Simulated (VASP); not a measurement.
# TaGa3 (I4/mmm) in VASP: further runs, part 2 of 2

VASP 6.6.1. The steps go on from the part before.

## (3) Relaxation of cell and atoms, r2SCAN

POSCAR reads:

```
TaGa3
1.0
   -1.8940169900      1.8940169900      4.3850048100
    1.8940169900     -1.8940169900      4.3850048100
    1.8940169900      1.8940169900     -4.3850048100
Ta Ga
1 3
Direct
    0.0000000000      0.0000000000      0.0000000000
    0.5000000000      0.5000000000      0.0000000000
    0.2500000000      0.7500000000      0.5000000000
    0.7500000000      0.2500000000      0.5000000000
```

INCAR.step1 reads:

```
SYSTEM = TaGa3
PREC = Accurate
ENCUT = 600
ISMEAR = 1
SIGMA = 0.1546
LREAL = .FALSE.
LASPH = .TRUE.
NELM = 100
GGA = PE
ALGO = Normal
EDIFF = 1E-4
LWAVE = .TRUE.
LCHARG = .FALSE.
```

INCAR.step2 reads:

```
SYSTEM = TaGa3
PREC = Accurate
ENCUT = 600
EDIFF = 1E-6
ISMEAR = 1
SIGMA = 0.1546
LREAL = .FALSE.
LASPH = .TRUE.
NELM = 100
ALGO = Normal
ISIF = 3
LWAVE = .FALSE.
LCHARG = .FALSE.
METAGGA = R2SCAN
LMIXTAU = .TRUE.
IBRION = 2
NSW = 100
EDIFFG = -0.03
ISTART = 1
```

KPOINTS reads:

```
regular mesh
0
G
  8 8 8
  0 0 0
```

Potentials or basis: VASP PAW PBE potentials, release 64 (Ta_pv, Ga_d).

Command:

```
$ cat potpaw_PBE.64/Ta_pv/POTCAR potpaw_PBE.64/Ga_d/POTCAR > POTCAR
$ cp INCAR.step1 INCAR
$ mpirun -np 1 vasp_std > vasp.out
$ cp INCAR.step2 INCAR
$ mpirun -np 1 vasp_std > vasp.out
```

OUTCAR:

```text
SYSTEM = TaGa3
   PREC = Accurate
   ENCUT = 600
   EDIFF = 1E-6
   ISMEAR = 1
   LREAL = .FALSE.
   LASPH = .TRUE.
   NELM = 100
   ISIF = 3
   METAGGA = R2SCAN
   IBRION = 2
   NSW = 100
   EDIFFG = -0.03
   ISTART = 1

 ion  position               nearest neighbor table
   1  0.000  0.000  0.000-   2 2.68   2 2.68   2 2.68   2 2.68   4 2.90   3 2.90   4 2.90   3 2.90
                             4 2.90   4 2.90   3 2.90   3 2.90
   2  0.500  0.500  0.000-   1 2.68   1 2.68   1 2.68   1 2.68   4 2.90   3 2.90   4 2.90   4 2.90
                             3 2.90   3 2.90   4 2.90   3 2.90
   3  0.250  0.750  0.500-   4 2.68   4 2.68   4 2.68   4 2.68   2 2.90   1 2.90   2 2.90   2 2.90
                             1 2.90   1 2.90   2 2.90   1 2.90
   4  0.750  0.250  0.500-   3 2.68   3 2.68   3 2.68   3 2.68   2 2.90   1 2.90   2 2.90   1 2.90
                             2 2.90   2 2.90   1 2.90   1 2.90

  LATTYP: Found a body centered tetragonal cell.
 ALAT       =     3.7880339800
 C/A-ratio  =     2.3151876848

  Lattice vectors:

 A1 = (  -1.8940169900,   1.8940169900,   4.3850048100)
 A2 = (   1.8940169900,  -1.8940169900,   4.3850048100)
 A3 = (   1.8940169900,   1.8940169900,  -4.3850048100)

Analysis of symmetry for initial positions (statically):
=====================================================================
 Subroutine PRICEL returns:
 Original cell was already a primitive cell.

 Routine SETGRP: Setting up the symmetry group for a
 body centered tetragonal supercell.

 Subroutine GETGRP returns: Found 16 space group operations
 (whereof 16 operations were pure point group operations)
 out of a pool of 16 trial point group operations.

The static configuration has the point symmetry D_4h.

Analysis of symmetry for dynamics (positions and initial velocities):
=====================================================================
 Subroutine PRICEL returns:
 Original cell was already a primitive cell.

[... 138 lines left out ...]
   AEXX    =    0.0000 exact exchange contribution
   IVDW    =     0    specifies the selected vdW correction
   LEPSILON=     F    determine dielectric tensor
   LRPA    =     F    only Hartree local field effects (RPA)
 conjugate gradient relaxation of ions
 non-spin polarized calculation
 Methfessel and Paxton  Order N= 1 SIGMA  =   0.15
  energy-cutoff  :      600.00
  volume of cell :       62.92
 maximum number of plane-waves:      2122
 NGX is ok and might be reduce to    42
   NGX = 21   NGY = 21   NGZ = 21

--------------------------------------- Ionic step        1  -------------------------------------------

 number of electron      49.9999991 magnetization

 Free energy of the ion-electron system (eV)
  ---------------------------------------------------
  ext. energy  EPLUGINS =         0.00000000
  ---------------------------------------------------
  free energy    TOTEN  =       -83.71381225 eV

  energy without entropy =      -83.71544615  energy(sigma->0) =      -83.71435688

------------------------ aborting loop because EDIFF is reached ----------------------------------------

  FORCE on cell =-STRESS in cart. coord.  units (eV):
  Direction    XX          YY          ZZ          XY          YZ          ZX
  --------------------------------------------------------------------------------------
  -------------------------------------------------------------------------------------
  Total       -0.1790708     -0.1790708     -1.1345587      0.0000000     -0.0000000      0.0000000
  in kB       -4.5597125     -4.5597125    -28.8894821      0.0000000     -0.0000000      0.0000000
  external PRESSURE =     -12.6696357 kB  Pullay stress =       0.0000000 kB
[... 139 lines left out ...]
--------------------------------------- Ionic step        5  -------------------------------------------

 number of electron      49.9999997 magnetization

 Free energy of the ion-electron system (eV)
  ---------------------------------------------------
  ext. energy  EPLUGINS =         0.00000000
  ---------------------------------------------------
  free energy    TOTEN  =       -83.72001697 eV

  energy without entropy =      -83.72097744  energy(sigma->0) =      -83.72033713

 E-fermi :   7.8138     XC(G=0): -13.6804

 val. band max:        7.8107854782   @ k =  -0.3750   0.3750   0.3750
 cond. band min:       7.9013814932   @ k =   0.5000   0.5000   0.5000
 fundamental gap:      0.0905960151
 Fermi energy:         7.8137704642

 k-point     1 :       0.0000    0.0000    0.0000
  band No.  band energies     occupation
      1     -28.4264      2.00000
      2     -28.4264      2.00000
      3     -28.2384      2.00000
      4      -8.5126      2.00000
      5      -8.4180      2.00000
      6      -8.3636      2.00000
[... 781 lines left out ...]
     29      10.3309     -0.00000
     30      12.8003      0.00000

 [... further k-points ...]

------------------------ aborting loop because EDIFF is reached ----------------------------------------

  FORCE on cell =-STRESS in cart. coord.  units (eV):
  Direction    XX          YY          ZZ          XY          YZ          ZX
  --------------------------------------------------------------------------------------
  -------------------------------------------------------------------------------------
  Total       -0.0060469     -0.0060469     -0.0175862      0.0000000      0.0000000      0.0000000
  in kB       -0.1554248     -0.1554248     -0.4520255      0.0000000      0.0000000      0.0000000
  external PRESSURE =      -0.2542917 kB  Pullay stress =       0.0000000 kB
[... 19 lines left out ...]
  FREE ENERGIE OF THE ION-ELECTRON SYSTEM (eV)
  ---------------------------------------------------
  free  energy   TOTEN  =       -83.7200169684 eV

  energy  without entropy=      -83.7209774410  energy(sigma->0) =      -83.72033713

 reached required accuracy - stopping structural energy minimisation
```

OUTCAR.step1:

```text
SYSTEM = TaGa3
   PREC = Accurate
   ENCUT = 600
   ISMEAR = 1
   LREAL = .FALSE.
   LASPH = .TRUE.
[... 1026 lines left out ...]
      0.00000      0.00000      4.38500         0.000000     -0.000000     -0.000000
      1.89402      0.00000      2.19250        -0.000000      0.000000     -0.000000
      0.00000      1.89402      2.19250         0.000000     -0.000000      0.000000
 -----------------------------------------------------------------------------------
    total drift:                               -0.000000      0.000000      0.000000

  FREE ENERGIE OF THE ION-ELECTRON SYSTEM (eV)
  ---------------------------------------------------
  free  energy   TOTEN  =       -21.1584586675 eV

  energy  without entropy=      -21.1600619703  energy(sigma->0) =      -21.15899310
```

OSZICAR.step1:

```text
N       E                     dE             d eps       ncg     rms          rms(c)
DAV:   1     0.405035769220E+03    0.40504E+03   -0.27222E+04  3830   0.335E+03
DAV:   2     0.214939943563E+02   -0.38354E+03   -0.37485E+03  3674   0.620E+02
DAV:   3    -0.201814256213E+02   -0.41675E+02   -0.40838E+02  3936   0.164E+02
DAV:   4    -0.218080426273E+02   -0.16266E+01   -0.16039E+01  4624   0.322E+01
DAV:   5    -0.218448086610E+02   -0.36766E-01   -0.36707E-01  4254   0.465E+00    0.132E+01
DAV:   6    -0.212605300000E+02    0.58428E+00   -0.20109E+00  4236   0.932E+00    0.574E+00
DAV:   7    -0.211751865269E+02    0.85343E-01   -0.21977E-01  4354   0.527E+00    0.254E+00
DAV:   8    -0.211591460327E+02    0.16040E-01   -0.52669E-02  4108   0.300E+00    0.226E-01
DAV:   9    -0.211584164090E+02    0.72962E-03   -0.57172E-03  4352   0.178E+00    0.101E-01
DAV:  10    -0.211584555190E+02   -0.39110E-04   -0.14991E-03  4228   0.747E-01    0.405E-02
DAV:  11    -0.211584586675E+02   -0.31485E-05   -0.31814E-04  3240   0.395E-01
   1 F= -.21158459E+02 E0= -.21158993E+02  d E =0.160330E-02
```

Run time: 65 min. Hardware: 1 thread of Intel Xeon Platinum 8488C (Sapphire Rapids), shared host; peak memory 0.36 GiB.

What came out:

```
Free energy                           : -83.7200 eV
Relaxed volume                        : 15.58 Å³/atom
Relaxed cell                          : a = 5.100 Å, b = 5.100 Å, c = 5.100 Å, α = 136.37°, β = 136.37°, γ = 63.41°
Space group after relaxing (to 0.1 Å) : I4/mmm (No. 139)
Energy gained by relaxing             : 1.6 meV/atom
Ionic steps                           : 5
Pressure after relaxing               : 0.0 GPa
Band gap on the k mesh                : zero (bands 25 and 26 overlap by 0.52 eV)
```

Step by step:
```
step  energy change (eV)  largest force (eV/Å)  pressure (GPa)  volume (Å³)
   1              0.0000                0.0000           -1.27        62.92
   2             -0.0044                0.0000            1.27        61.79
   3             -0.0057                0.0000            0.42        62.15
   4             -0.0057                0.0000            0.18        62.17
   5             -0.0062                0.0000           -0.03        62.33
```

Final structure:
```cif
data_structure
_symmetry_space_group_name_H-M 'P 1'
_symmetry_Int_Tables_number 1
_cell_length_a 5.0997
_cell_length_b 5.0997
_cell_length_c 5.0997
_cell_angle_alpha 136.368
_cell_angle_beta 136.368
_cell_angle_gamma 63.412
_cell_volume 62.33
loop_
_atom_site_label
_atom_site_type_symbol
_atom_site_fract_x
_atom_site_fract_y
_atom_site_fract_z
_atom_site_occupancy
Ta1 Ta 0.00000 0.00000 0.00000 1
Ga1 Ga 0.50000 0.50000 0.00000 1
Ga2 Ga 0.25000 0.75000 0.50000 1
Ga3 Ga 0.75000 0.25000 0.50000 1
```

Caveat: the PAW data sets were made with another functional, which shifts forces and pressure a little; spin-orbit coupling is left out, which moves the levels of the heavy elements.
